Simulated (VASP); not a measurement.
# KAlO3 (Pm-3m) in VASP: a series of runs, part 2 of 2

VASP 6.6.1.

**3. Single point, PBEsol (volume scaled by 1.04)**

Input file INCAR:

```
SYSTEM = KAlO3
PREC = Accurate
ENCUT = 520
EDIFF = 1E-7
ISMEAR = -1
SIGMA = 0.05
LREAL = .False.
LASPH = .True.
NELM = 100
ALGO = Normal
ISIF = 2
LWAVE = .False.
LCHARG = .False.
GGA = PS
NBANDS = 23
```

Input file KPOINTS:

```
regular mesh
0
Gamma
  7 7 7
  0 0 0
```

Input file POSCAR:

```
KAlO3
1.0
    3.9179015988      0.0000000000      0.0000000000
    0.0000000000      3.9179015988      0.0000000000
    0.0000000000      0.0000000000      3.9179015988
K Al O
1 1 3
Direct
    0.0000000000      0.0000000000      0.0000000000
    0.5000000000      0.5000000000      0.5000000000
    0.0000000000      0.5000000000      0.5000000000
    0.5000000000      0.0000000000      0.5000000000
    0.5000000000      0.5000000000      0.0000000000
```

Potentials or basis: VASP PAW PBE potentials, release 64 (K_sv, Al, O).

On the command line:

```console
cat potpaw_PBE.64/K_sv/POTCAR potpaw_PBE.64/Al/POTCAR potpaw_PBE.64/O/POTCAR > POTCAR
mpirun -np 1 vasp_std > vasp.out
```

OUTCAR:

```text
SYSTEM = KAlO3
   PREC = Accurate
   ENCUT = 520
   EDIFF = 1E-7
   ISMEAR = -1
   LREAL = .False.
   LASPH = .True.
   NELM = 100
   ISIF = 2
   GGA = PS

 ion  position               nearest neighbor table
   1  0.000  0.000  0.000-   3 2.77   4 2.77   5 2.77   3 2.77   4 2.77   3 2.77   5 2.77   3 2.77
                             4 2.77   5 2.77   4 2.77   5 2.77   2 3.39   2 3.39   2 3.39   2 3.39
   2  0.500  0.500  0.500-   3 1.96   4 1.96   5 1.96   5 1.96   4 1.96   3 1.96   1 3.39   1 3.39
                             1 3.39   1 3.39   1 3.39   1 3.39   1 3.39   1 3.39
   3  0.000  0.500  0.500-   2 1.96   2 1.96   1 2.77   1 2.77   1 2.77   1 2.77
   4  0.500  0.000  0.500-   2 1.96   2 1.96   1 2.77   1 2.77   1 2.77   1 2.77
   5  0.500  0.500  0.000-   2 1.96   2 1.96   1 2.77   1 2.77   1 2.77   1 2.77

  LATTYP: Found a simple cubic cell.
 ALAT       =     3.9179015988

  Lattice vectors:

 A1 = (   3.9179015988,   0.0000000000,   0.0000000000)
 A2 = (   0.0000000000,   3.9179015988,   0.0000000000)
 A3 = (   0.0000000000,   0.0000000000,   3.9179015988)

Analysis of symmetry for initial positions (statically):
=====================================================================
 Subroutine PRICEL returns:
 Original cell was already a primitive cell.

 Routine SETGRP: Setting up the symmetry group for a
 simple cubic supercell.

 Subroutine GETGRP returns: Found 48 space group operations
 (whereof 48 operations were pure point group operations)
 out of a pool of 48 trial point group operations.

The static configuration has the point symmetry O_h .

Analysis of symmetry for dynamics (positions and initial velocities):
=====================================================================
 Subroutine PRICEL returns:
 Original cell was already a primitive cell.

 Routine SETGRP: Setting up the symmetry group for a
 simple cubic supercell.

 Subroutine GETGRP returns: Found 48 space group operations
 (whereof 48 operations were pure point group operations)
 out of a pool of 48 trial point group operations.

The dynamic configuration has the point symmetry O_h .
[... 123 lines left out ...]
  Thomas-Fermi vector in A             =   2.429693
   LORBIT       =      0    0 simple, 1 ext, 2 COOP (PROOUT), +10 PAW based schemes
   GGA     = PS    functional components
   LHFCALC =     F    Hartree Fock is set to
   AEXX    =    0.0000 exact exchange contribution
   IVDW    =     0    specifies the selected vdW correction
   LEPSILON=     F    determine dielectric tensor
   LRPA    =     F    only Hartree local field effects (RPA)
 non-spin polarized calculation
  energy-cutoff  :      520.00
  volume of cell :       60.14
 maximum number of plane-waves:      1647
 NGX is ok and might be reduce to    30
   NGX = 15   NGY = 15   NGZ = 15

 number of electron      30.0000001 magnetization

 Free energy of the ion-electron system (eV)
  ---------------------------------------------------
  ext. energy  EPLUGINS =         0.00000000
  ---------------------------------------------------
  free energy    TOTEN  =       -29.04743741 eV

  energy without entropy =      -29.00594004  energy(sigma->0) =      -29.02668873

 E-fermi :   1.2348     XC(G=0): -10.6458

 val. band max:        1.2192995740   @ k =   0.1429   0.1429   0.1429
 cond. band min:       1.2522132194   @ k =   0.1429   0.1429   0.0000
 fundamental gap:      0.0329136454
 Fermi energy:         1.2347521096

 k-point     1 :       0.0000    0.0000    0.0000
  band No.  band energies     occupation
      1     -24.9707      2.00000
      2     -15.9973      2.00000
      3     -14.2410      2.00000
      4     -14.2410      2.00000
      5      -8.6230      2.00000
      6      -8.6230      2.00000
[... 509 lines left out ...]
     22      14.2662      0.00000
     23      14.3899      0.00000

------------------------ aborting loop because EDIFF is reached ----------------------------------------

  FORCE on cell =-STRESS in cart. coord.  units (eV):
  Direction    XX          YY          ZZ          XY          YZ          ZX
  --------------------------------------------------------------------------------------
  -------------------------------------------------------------------------------------
  Total       -3.5608177     -3.5608177     -3.5608177      0.0000000      0.0000000     -0.0000000
  in kB      -94.8636333    -94.8636333    -94.8636333      0.0000000      0.0000000     -0.0000000
  external PRESSURE =     -94.8636333 kB  Pullay stress =       0.0000000 kB

 VOLUME and BASIS-vectors are now :
 -----------------------------------------------------------------------------
  energy-cutoff  :      520.00
  volume of cell :       60.14
      direct lattice vectors                 reciprocal lattice vectors
     3.917901599  0.000000000  0.000000000     0.255238672  0.000000000  0.000000000
     0.000000000  3.917901599  0.000000000     0.000000000  0.255238672  0.000000000
     0.000000000  0.000000000  3.917901599     0.000000000  0.000000000  0.255238672

 POSITION                                       TOTAL-FORCE (eV/Angst)
 -----------------------------------------------------------------------------------
      0.00000      0.00000      0.00000         0.000000      0.000000      0.000000
      1.95895      1.95895      1.95895         0.000000      0.000000      0.000000
      0.00000      1.95895      1.95895         0.000000      0.000000      0.000000
      1.95895      0.00000      1.95895         0.000000      0.000000      0.000000
      1.95895      1.95895      0.00000         0.000000      0.000000      0.000000
 -----------------------------------------------------------------------------------
    total drift:                                0.000000      0.000000     -0.000000

  FREE ENERGIE OF THE ION-ELECTRON SYSTEM (eV)
  ---------------------------------------------------
  free  energy   TOTEN  =       -29.0474374139 eV

  energy  without entropy=      -29.0059400369  energy(sigma->0) =      -29.02668873
```

OSZICAR:

```text
N       E                     dE             d eps       ncg     rms          rms(c)
DAV:   1     0.178824859792E+03    0.17882E+03   -0.15832E+04   920   0.127E+03
DAV:   2    -0.209232891116E+02   -0.19975E+03   -0.19338E+03  1226   0.309E+02
DAV:   3    -0.302457276571E+02   -0.93224E+01   -0.91860E+01  1186   0.614E+01
DAV:   4    -0.305641790550E+02   -0.31845E+00   -0.31804E+00  1425   0.100E+01
DAV:   5    -0.305664077281E+02   -0.22287E-02   -0.22286E-02  1144   0.894E-01    0.808E+00
DAV:   6    -0.290873221079E+02    0.14791E+01   -0.42569E+00  1109   0.131E+01    0.488E+00
DAV:   7    -0.290614658191E+02    0.25856E-01   -0.29255E-01  1221   0.280E+00    0.304E+00
DAV:   8    -0.290497248877E+02    0.11741E-01   -0.66564E-02  1166   0.196E+00    0.369E-01
DAV:   9    -0.290474559163E+02    0.22690E-02   -0.19406E-02  1151   0.868E-01    0.167E-01
DAV:  10    -0.290474363519E+02    0.19564E-04   -0.15231E-03  1182   0.256E-01    0.467E-02
DAV:  11    -0.290474388317E+02   -0.24798E-05   -0.83610E-05  1171   0.638E-02    0.117E-02
DAV:  12    -0.290474374562E+02    0.13755E-05   -0.78327E-06  1161   0.200E-02    0.326E-03
DAV:  13    -0.290474374139E+02    0.42322E-07   -0.61767E-07  1081   0.558E-03
   1 F= -.29047437E+02 E0= -.29026689E+02  d E =-.414974E-01
```

Wall time 41 s (1 thread of AMD EPYC 7R13, shared host); peak memory 0.15 GiB.

What came out:

```
Free energy            : -29.0474 eV
Pressure               : -9.5 GPa
Band gap on the k mesh : none (metal or under the smearing width)
```

Caveat: the PAW data sets were made with another functional, which shifts forces and pressure a little.

**4. Single point, PBEsol (volume scaled by 1.06)**

INCAR, as its differences from that of step 3:

```diff
@@ -3,3 +3,3 @@
 ENCUT = 520
-EDIFF = 1E-7
+EDIFF = 1E-6
 ISMEAR = -1
```

KPOINTS is that of step 3.

POSCAR, as its differences from that of step 3:

```diff
@@ -2,5 +2,5 @@
 1.0
-    3.9179015988      0.0000000000      0.0000000000
-    0.0000000000      3.9179015988      0.0000000000
-    0.0000000000      0.0000000000      3.9179015988
+    3.9428570589      0.0000000000      0.0000000000
+    0.0000000000      3.9428570589      0.0000000000
+    0.0000000000      0.0000000000      3.9428570589
 K Al O
```

On the command line:

```console
cat potpaw_PBE.64/K_sv/POTCAR potpaw_PBE.64/Al/POTCAR potpaw_PBE.64/O/POTCAR > POTCAR
mpirun -np 1 vasp_std > vasp.out
```

It took 40 s on 1 thread of AMD EPYC 7R13, shared host; peak memory 0.15 GiB.

Results (log left out):

```
Free energy            : -28.9744 eV
Pressure               : -11.1 GPa
Band gap on the k mesh : none (metal or under the smearing width)
```

Levels at points of the mesh, in eV from the Fermi level:
```csv
k point,band 12,band 13,band 14,band 15,band 16,band 17,band 18,band 19
"(0.00, 0.00, 0.00)",-0.42,-0.42,0.04,0.04,0.04,5.84,8.86,8.86
```

Caveat: the PAW data sets were made with another functional, which shifts forces and pressure a little.

**5. Single point, PBEsol (atoms moved at random, drawn with an rms of 0.05 Å)**

Input file INCAR:

```
SYSTEM = KAlO3
ALGO = Normal
EDIFF = 1E-6
ENCUT = 520
GGA = PS
ISIF = 2
ISMEAR = -1
LASPH = .True.
LCHARG = .True.
LELF = .True.
LREAL = .False.
LVHAR = .True.
LWAVE = .False.
NBANDS = 23
NELM = 100
PREC = Accurate
SIGMA = 0.05
```

Input file KPOINTS:

```
k-points
0
Gamma
  7 7 7
  0 0 0
```

Input file POSCAR:

```
KAlO3
1.0
    3.8670140000      0.0000000000      0.0000000000
    0.0000000000      3.8670140000      0.0000000000
    0.0000000000      0.0000000000      3.8670140000
K Al O
1 1 3
Direct
   -0.0015660000      0.0133600000      0.0016630000
    0.4945430000      0.5133230000      0.5144800000
   -0.0033420000      0.5098620000      0.4821780000
    0.4822490000      0.0051790000      0.4862620000
    0.5040820000      0.5039600000      0.0024390000
```

On the command line:

```console
cat potpaw_PBE.64/K_sv/POTCAR potpaw_PBE.64/Al/POTCAR potpaw_PBE.64/O/POTCAR > POTCAR
mpirun -np 1 vasp_std > vasp.out
```

Run time: 5.7 min. Hardware: 1 thread of AMD EPYC 7R13, shared host; peak memory 0.3 GiB.

It converged, with:

```
Free energy            : -29.0843 eV
Pressure               : -5.4 GPa
Largest force          : 0.842 eV/Å
Band gap on the k mesh : none (metal or under the smearing width)
```

Forces on the atoms (eV/Å):
```
K   -0.092 -0.086 -0.130
Al   0.062 -0.289 -0.789
O   -0.124  0.000  0.532
O    0.311  0.251  0.443
O   -0.156  0.123 -0.056
```

Stress tensor (GPa, compression positive):
```
-5.58 -0.07  0.07
-0.07 -5.38 -0.11
 0.07 -0.11 -5.22
```

Levels at points of the mesh, in eV from the Fermi level:
| k point | band 12 | band 13 | band 14 | band 15 | band 16 | band 17 | band 18 | band 19 |
| --- | --- | --- | --- | --- | --- | --- | --- | --- |
| (0.00, 0.00, 0.00) | -0.48 | -0.47 | 0.04 | 0.06 | 0.07 | 6.57 | 8.89 | 8.90 |

Caveat: the PAW data sets were made with another functional, which shifts forces and pressure a little.

**6. The runs side by side**

| cell | gap on the mesh (eV) | pressure (GPa) |
| --- | --- | --- |
| volume scaled by 1.02 | none | -7.7 |
| volume scaled by 1.04 | none | -9.5 |
| volume scaled by 1.06 | none | -11.1 |
| atoms moved at random, drawn with an rms of 0.05 Å | none | -5.4 |

Alike in all rows: task single point; level PBEsol; potentials or basis VASP PAW PBE potentials, release 64 (K_sv, Al, O); no spin polarisation; k mesh 7 × 7 × 7; cutoff (eV) 520; smearing fermi-dirac 0.05 eV.

Caveats: the PAW data sets were made with another functional, which shifts forces and pressure a little.

Absolute energies hang on the potentials; compare differences alone.
